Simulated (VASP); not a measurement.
# Be3Pd (I4/mmm) in VASP: a series of runs

Be3Pd is run at these levels: r2SCAN; tasks: single point.

All numbers are computed with VASP 6.6.1; they aren't measurements. Logs are shortened: lines on timing, memory, paths and dates and some standing lists are left out, and cuts for length are marked.

**1. The cell of the first run**

The structure is tetragonal, space group I4/mmm (No. 139). The conventional cell has a = 3.364 Å, b = 3.364 Å, c = 7.298 Å, α = 90.00°, β = 90.00°, γ = 90.00°. Within 3.1 Å of Be (site symmetry -4m2) lie 8 Be at 2.38 to 2.48 Å and 4 Pd at 2.48 Å. Within 3.1 Å of Be (site symmetry 4/mmm) lie 4 Pd at 2.38 Å and 8 Be at 2.48 Å. Within 3.1 Å of Pd (site symmetry 4/mmm) lie 12 Be at 2.38 to 2.48 Å.

**2. Single point, r2SCAN**

POSCAR

```
Be3Pd
1.0
   -1.6821566634      1.6821566634      3.6491195274
    1.6821566634     -1.6821566634      3.6491195274
    1.6821566634      1.6821566634     -3.6491195274
Be Pd
3 1
Direct
    0.7500000000      0.2500000000      0.5000000000
    0.2500000000      0.7500000000      0.5000000000
    0.5000000000      0.5000000000      0.0000000000
    0.0000000000      0.0000000000      0.0000000000
```

INCAR.step1

```
ALGO = Normal ; EDIFF = 1E-4
ENCUT = 520 ; GGA = PE
ISMEAR = -1 ; LASPH = T
LCHARG = F ; LREAL = F
LWAVE = T ; NBANDS = 16
NELM = 60 ; PREC = Accurate
SIGMA = 0.1
```

INCAR.step2

```
ALGO = Normal ; EDIFF = 1E-6
ENCUT = 520 ; ISIF = 2
ISMEAR = -1 ; ISTART = 1
LASPH = T ; LCHARG = F
LMIXTAU = T ; LREAL = F
LWAVE = F ; METAGGA = R2SCAN
NBANDS = 16 ; NELM = 60
PREC = Accurate ; SIGMA = 0.1
```

KPOINTS

```
k-points
0
Gamma
  10 10 10
```

Potentials or basis: VASP PAW PBE potentials, release 64 (Be, Pd).

Launch:

```sh
> cat potpaw_PBE.64/Be/POTCAR potpaw_PBE.64/Pd/POTCAR > POTCAR
> cp INCAR.step1 INCAR
> mpirun -np 1 vasp_std > vasp.out
> cp INCAR.step2 INCAR
> mpirun -np 1 vasp_std > vasp.out
```

OUTCAR:

```text
EDIFF = 1E-6
   ENCUT = 520
   ISIF = 2
   ISMEAR = -1
   ISTART = 1
   LASPH = T
   LREAL = F
   METAGGA = R2SCAN
   NELM = 60
   PREC = Accurate

 ion  position               nearest neighbor table
   1  0.750  0.250  0.500-   2 2.38   2 2.38   2 2.38   2 2.38   4 2.48   4 2.48   4 2.48   4 2.48

   2  0.250  0.750  0.500-   1 2.38   1 2.38   1 2.38   1 2.38   4 2.48   4 2.48   4 2.48   4 2.48

   3  0.500  0.500  0.000-   4 2.38   4 2.38   4 2.38   4 2.38
   4  0.000  0.000  0.000-   3 2.38   3 2.38   3 2.38   3 2.38   2 2.48   1 2.48   2 2.48   2 2.48
                             1 2.48   1 2.48   2 2.48   1 2.48

  LATTYP: Found a body centered tetragonal cell.
 ALAT       =     3.3643133268
 C/A-ratio  =     2.1693101521

  Lattice vectors:

 A1 = (  -1.6821566634,   1.6821566634,   3.6491195274)
 A2 = (   1.6821566634,  -1.6821566634,   3.6491195274)
 A3 = (   1.6821566634,   1.6821566634,  -3.6491195274)

Analysis of symmetry for initial positions (statically):
=====================================================================
 Subroutine PRICEL returns:
 Original cell was already a primitive cell.

 Routine SETGRP: Setting up the symmetry group for a
 body centered tetragonal supercell.

 Subroutine GETGRP returns: Found 16 space group operations
 (whereof 16 operations were pure point group operations)
 out of a pool of 16 trial point group operations.

The static configuration has the point symmetry D_4h.

Analysis of symmetry for dynamics (positions and initial velocities):
=====================================================================
 Subroutine PRICEL returns:
 Original cell was already a primitive cell.

 Routine SETGRP: Setting up the symmetry group for a
 body centered tetragonal supercell.

 Subroutine GETGRP returns: Found 16 space group operations
 (whereof 16 operations were pure point group operations)
 out of a pool of 16 trial point group operations.

The dynamic configuration has the point symmetry D_4h.

 Subroutine INISYM returns: Found 16 space group operations
 (whereof 16 operations are pure point group operations),
 and found     1 'primitive' translations

----------------------------------------------------------------------------------------

                                     Primitive cell

  volume of cell :      41.3029

  direct lattice vectors                    reciprocal lattice vectors
    -1.682156663  1.682156663  3.649119527     0.000000000  0.297237475  0.137019354
     1.682156663 -1.682156663  3.649119527     0.297237475  0.000000000  0.137019354
     1.682156663  1.682156663 -3.649119527     0.297237475  0.297237475  0.000000000

  length of vectors
     4.356073393  4.356073393  4.356073393     0.327298671  0.327298671  0.420357269

  position of ions in fractional coordinates (direct lattice)
     0.750000000  0.250000000  0.500000000
     0.250000000  0.750000000  0.500000000
     0.500000000  0.500000000  0.000000000
     0.000000000  0.000000000  0.000000000

  ion indices of the primitive-cell ions
   primitive index   ion index
                 1           1
                 2           2
                 3           3
                 4           4

----------------------------------------------------------------------------------------

 KPOINTS: k-points

Automatic generation of k-mesh.
 Grid dimensions read from file:
 generate k-points for:   10   10   10

 Generating k-lattice:

  Cartesian coordinates                     Fractional coordinates (reciprocal lattice)
     0.000000000  0.029723748  0.013701935     0.100000000 -0.000000000  0.000000000
     0.029723748  0.000000000  0.013701935    -0.000000000  0.100000000  0.000000000
     0.029723748  0.029723748  0.000000000     0.000000000  0.000000000  0.100000000

  Length of vectors
     0.032729867  0.032729867  0.042035727

  Shift w.r.t. Gamma in fractional coordinates (k-lattice)
     0.000000000  0.000000000  0.000000000

 Subroutine IBZKPT returns following result:
 ===========================================

 Found    102 irreducible k-points:

 Following reciprocal coordinates:
            Coordinates               Weight
  0.000000  0.000000  0.000000      1.000000
  0.100000 -0.000000  0.000000      8.000000
  0.200000 -0.000000  0.000000      8.000000
  0.300000  0.000000  0.000000      8.000000
  0.400000 -0.000000  0.000000      8.000000
  0.500000  0.000000  0.000000      4.000000
[... 16 lines left out ...]
  0.300000  0.300000  0.000000      8.000000
  0.400000  0.300000  0.000000     16.000000
 [... further k-points ...]
   k-points           NKPTS =    102   k-points in BZ     NKDIM =    102   number of bands    NBANDS=     16
   number of dos      NEDOS =    301   number of ions     NIONS =      4
   total plane-waves  NPLWV =  32768
   dimension x,y,z NGX =    32 NGY =   32 NGZ =   32
   dimension x,y,z NGXF=    64 NGYF=   64 NGZF=   64
   ions per type =               3   1
   NGX,Y,Z   is equivalent  to a cutoff of  12.21, 12.21, 12.21 a.u.
   NGXF,Y,Z  is equivalent  to a cutoff of  24.43, 24.43, 24.43 a.u.
 SYSTEM =  unknown system
   PREC   = accura    normal or accurate (medium, high low for compatibility)
   ISTART =      1    job   : 0-new  1-cont  2-samecut
   ICHARG =      0    charge: 1-file 2-atom 10-const
   ISPIN  =      1    spin polarized calculation?
   LNONCOLLINEAR =      F non collinear calculations
   LSORBIT =      F    spin-orbit coupling
   LASPH  =      T    aspherical Exc in radial PAW
   ENCUT  =  520.0 eV  38.22 Ry    6.18 a.u.   8.10  8.10  8.10*2*pi/ulx,y,z
   NELM   =     60;   NELMIN=  2; NELMDL=  0     # of ELM steps
   EDIFF  = 0.1E-05   stopping-criterion for ELM
   LREAL  =      F    real-space projection
   EDIFFG = 0.1E-04   stopping-criterion for IOM
   NSW    =      0    number of steps for IOM
   IBRION =     -1    ionic relax: 0-MD 1-quasi-New 2-CG
   NFREE  =      0    steps in history (QN), initial steepest desc. (CG)
   ISIF   =      2    stress and relaxation
   ISYM   =      2    0-nonsym 1-usesym 2-fastsym
   POTIM  = 0.5000    time-step for ionic-motion
   TEBEG  =    0.0;   TEEND  =   0.0 temperature during run
   PSTRESS=    0.0 pullay stress
   NELECT =      16.0000    total number of electrons
   NUPDOWN=      -1.0000    fix difference up-down
   EMIN   =  10.00;   EMAX   =-10.00  energy-range for DOS
   EFERMI =   0.00;   METHOD = LEGACY
   ISMEAR =    -1;   SIGMA  =   0.10  broadening in eV -4-tet -1-fermi 0-gaus
   EFERMI_NEDOS =   21; number of points for ismear=-14 and -15
   IALGO  =     38    algorithm
   IMIX   =      4    mixing-type and parameters
     AMIX     =   0.40;   BMIX     =  1.00
     AMIX_MAG =   1.60;   BMIX_MAG =  1.00
  volume/ion in A,a.u.               =      10.33        69.68
  Fermi-wavevector in a.u.,A,eV,Ry     =   1.193405  2.255208 19.377627  1.424215
  Thomas-Fermi vector in A             =   2.329420
   LORBIT       =      0    0 simple, 1 ext, 2 COOP (PROOUT), +10 PAW based schemes
   METAGGA = R2SCAN    functional components
   LHFCALC =     F    Hartree Fock is set to
   AEXX    =    0.0000 exact exchange contribution
   IVDW    =     0    specifies the selected vdW correction
   LEPSILON=     F    determine dielectric tensor
   LRPA    =     F    only Hartree local field effects (RPA)
 non-spin polarized calculation
  energy-cutoff  :      520.00
  volume of cell :       41.30
 maximum number of plane-waves:      1129
   NGX = 17   NGY = 17   NGZ = 17

 number of electron      16.0000000 magnetization

 Free energy of the ion-electron system (eV)
  ---------------------------------------------------
  ext. energy  EPLUGINS =         0.00000000
  ---------------------------------------------------
  free energy    TOTEN  =       -37.21119730 eV

  energy without entropy =      -37.18587325  energy(sigma->0) =      -37.19853528

 E-fermi :   7.6089     XC(G=0): -12.1924

 val. band max:        7.5691180965   @ k =  -0.3000  -0.3000   0.1000
 cond. band min:       7.6173890418   @ k =  -0.2000   0.2000   0.0000
 fundamental gap:      0.0482709453
 Fermi energy:         7.6089028919

 k-point     1 :       0.0000    0.0000    0.0000
  band No.  band energies     occupation
      1      -2.7974      2.00000
      2       2.3861      2.00000
      3       2.6982      2.00000
      4       3.1552      2.00000
      5       3.1552      2.00000
      6       4.0865      2.00000
[... 8 lines left out ...]
     15      16.0471      0.00000
     16      19.7573      0.00000

 k-point     2 :       0.1000   -0.0000    0.0000
  band No.  band energies     occupation
      1      -2.6429      2.00000
      2       2.4090      2.00000
      3       2.6722      2.00000
      4       2.9759      2.00000
      5       3.2076      2.00000
      6       3.9513      2.00000
[... 8 lines left out ...]
     15      16.2153      0.00000
     16      18.9793      0.00000

 k-point     3 :       0.2000   -0.0000    0.0000
  band No.  band energies     occupation
      1      -2.1887      2.00000
      2       2.2603      2.00000
      3       2.4215      2.00000
      4       3.0624      2.00000
      5       3.3270      2.00000
      6       3.6535      2.00000
[... 8 lines left out ...]
     15      17.4813      0.00000
     16      17.7485      0.00000

 k-point     4 :       0.3000    0.0000    0.0000
  band No.  band energies     occupation
      1      -1.4680      2.00000
      2       1.7882      2.00000
      3       2.2805      2.00000
      4       3.2055      2.00000
      5       3.3940      2.00000
      6       3.6150      2.00000
[... 8 lines left out ...]
     15      16.9035      0.00000
     16      19.4587      0.00000
[... 324 lines left out ...]
 k-point    22 :      -0.2000    0.2000    0.0000
  band No.  band energies     occupation
      1      -1.8020      2.00000
      2       2.5347      2.00000
      3       2.6884      2.00000
      4       2.7732      2.00000
      5       2.9760      2.00000
      6       3.2585      2.00000
[... 8 lines left out ...]
     15      17.9270      0.00000
     16      18.8113      0.00000

 k-point    23 :       0.3000    0.3000    0.0000
  band No.  band energies     occupation
      1       0.1148      2.00000
      2       1.6086      2.00000
      3       2.7136      2.00000
      4       2.7897      2.00000
      5       3.2294      2.00000
      6       3.4930      2.00000
[... 8 lines left out ...]
     15      18.6537      0.00000
     16      19.6724      0.00000

 k-point    24 :       0.4000    0.3000    0.0000
  band No.  band energies     occupation
      1       0.8816      2.00000
      2       1.2522      2.00000
      3       2.6716      2.00000
      4       2.9529      2.00000
      5       3.3067      2.00000
      6       3.5789      2.00000
[... 8 lines left out ...]
     15      19.7839      0.00000
     16      20.2596      0.00000

 [... further k-points ...]

------------------------ aborting loop because EDIFF is reached ----------------------------------------

  FORCE on cell =-STRESS in cart. coord.  units (eV):
  Direction    XX          YY          ZZ          XY          YZ          ZX
  --------------------------------------------------------------------------------------
  -------------------------------------------------------------------------------------
  Total       -1.7913489     -1.7913489     -1.7166359     -0.0000000      0.0000000     -0.0000000
  in kB      -69.4879995    -69.4879995    -66.5898137     -0.0000000      0.0000000     -0.0000000
  external PRESSURE =     -68.5219376 kB  Pullay stress =       0.0000000 kB

 VOLUME and BASIS-vectors are now :
 -----------------------------------------------------------------------------
  energy-cutoff  :      520.00
  volume of cell :       41.30
      direct lattice vectors                 reciprocal lattice vectors
    -1.682156663  1.682156663  3.649119527     0.000000000  0.297237475  0.137019354
     1.682156663 -1.682156663  3.649119527     0.297237475  0.000000000  0.137019354
     1.682156663  1.682156663 -3.649119527     0.297237475  0.297237475  0.000000000

 POSITION                                       TOTAL-FORCE (eV/Angst)
 -----------------------------------------------------------------------------------
     -0.00000      1.68216      1.82456         0.000000     -0.000000      0.000000
      1.68216     -0.00000      1.82456        -0.000000      0.000000     -0.000000
      0.00000      0.00000      3.64912         0.000000      0.000000      0.000000
      0.00000      0.00000      0.00000         0.000000      0.000000      0.000000
 -----------------------------------------------------------------------------------
    total drift:                                0.000000     -0.000000     -0.000000

  FREE ENERGIE OF THE ION-ELECTRON SYSTEM (eV)
  ---------------------------------------------------
  free  energy   TOTEN  =       -37.2111973018 eV

  energy  without entropy=      -37.1858732499  energy(sigma->0) =      -37.19853528
```

Run time: 2 min. Hardware: 1 thread of AMD EPYC 9R45 (Zen 5), shared host; peak memory 0.2 GiB.

Results:

* Free energy: -37.2112 eV
* Pressure: -6.9 GPa
* Band gap on the k mesh: zero (bands 8 and 9 overlap by 5.10 eV)

Stress tensor (GPa, compression positive):
```
-6.95  0.00  0.00
 0.00 -6.95  0.00
 0.00  0.00 -6.66
```

Levels at points of the mesh, in eV from the Fermi level:
```
           k point  band 6  band 7  band 8  band 9  band 10  band 11
(0.00, 0.00, 0.00)   -3.52   -1.80    3.58    3.58     4.14     4.14
(0.50, 0.00, 0.00)   -3.79   -2.39   -0.97    1.45     4.53     5.72
(0.50, 0.50, 0.00)   -3.48   -2.79   -2.60   -1.13     3.65     3.68
(0.50, 0.50, 0.50)   -3.64   -3.48   -0.19   -0.19     6.70     8.23
```

Caveat: the cell stands under tension; the PAW data sets were made with another functional, which shifts forces and pressure a little.

(Part 1 of 2 ends here.)

The gap in the log of VASP goes by the Fermi energy; the results here count the filled bands.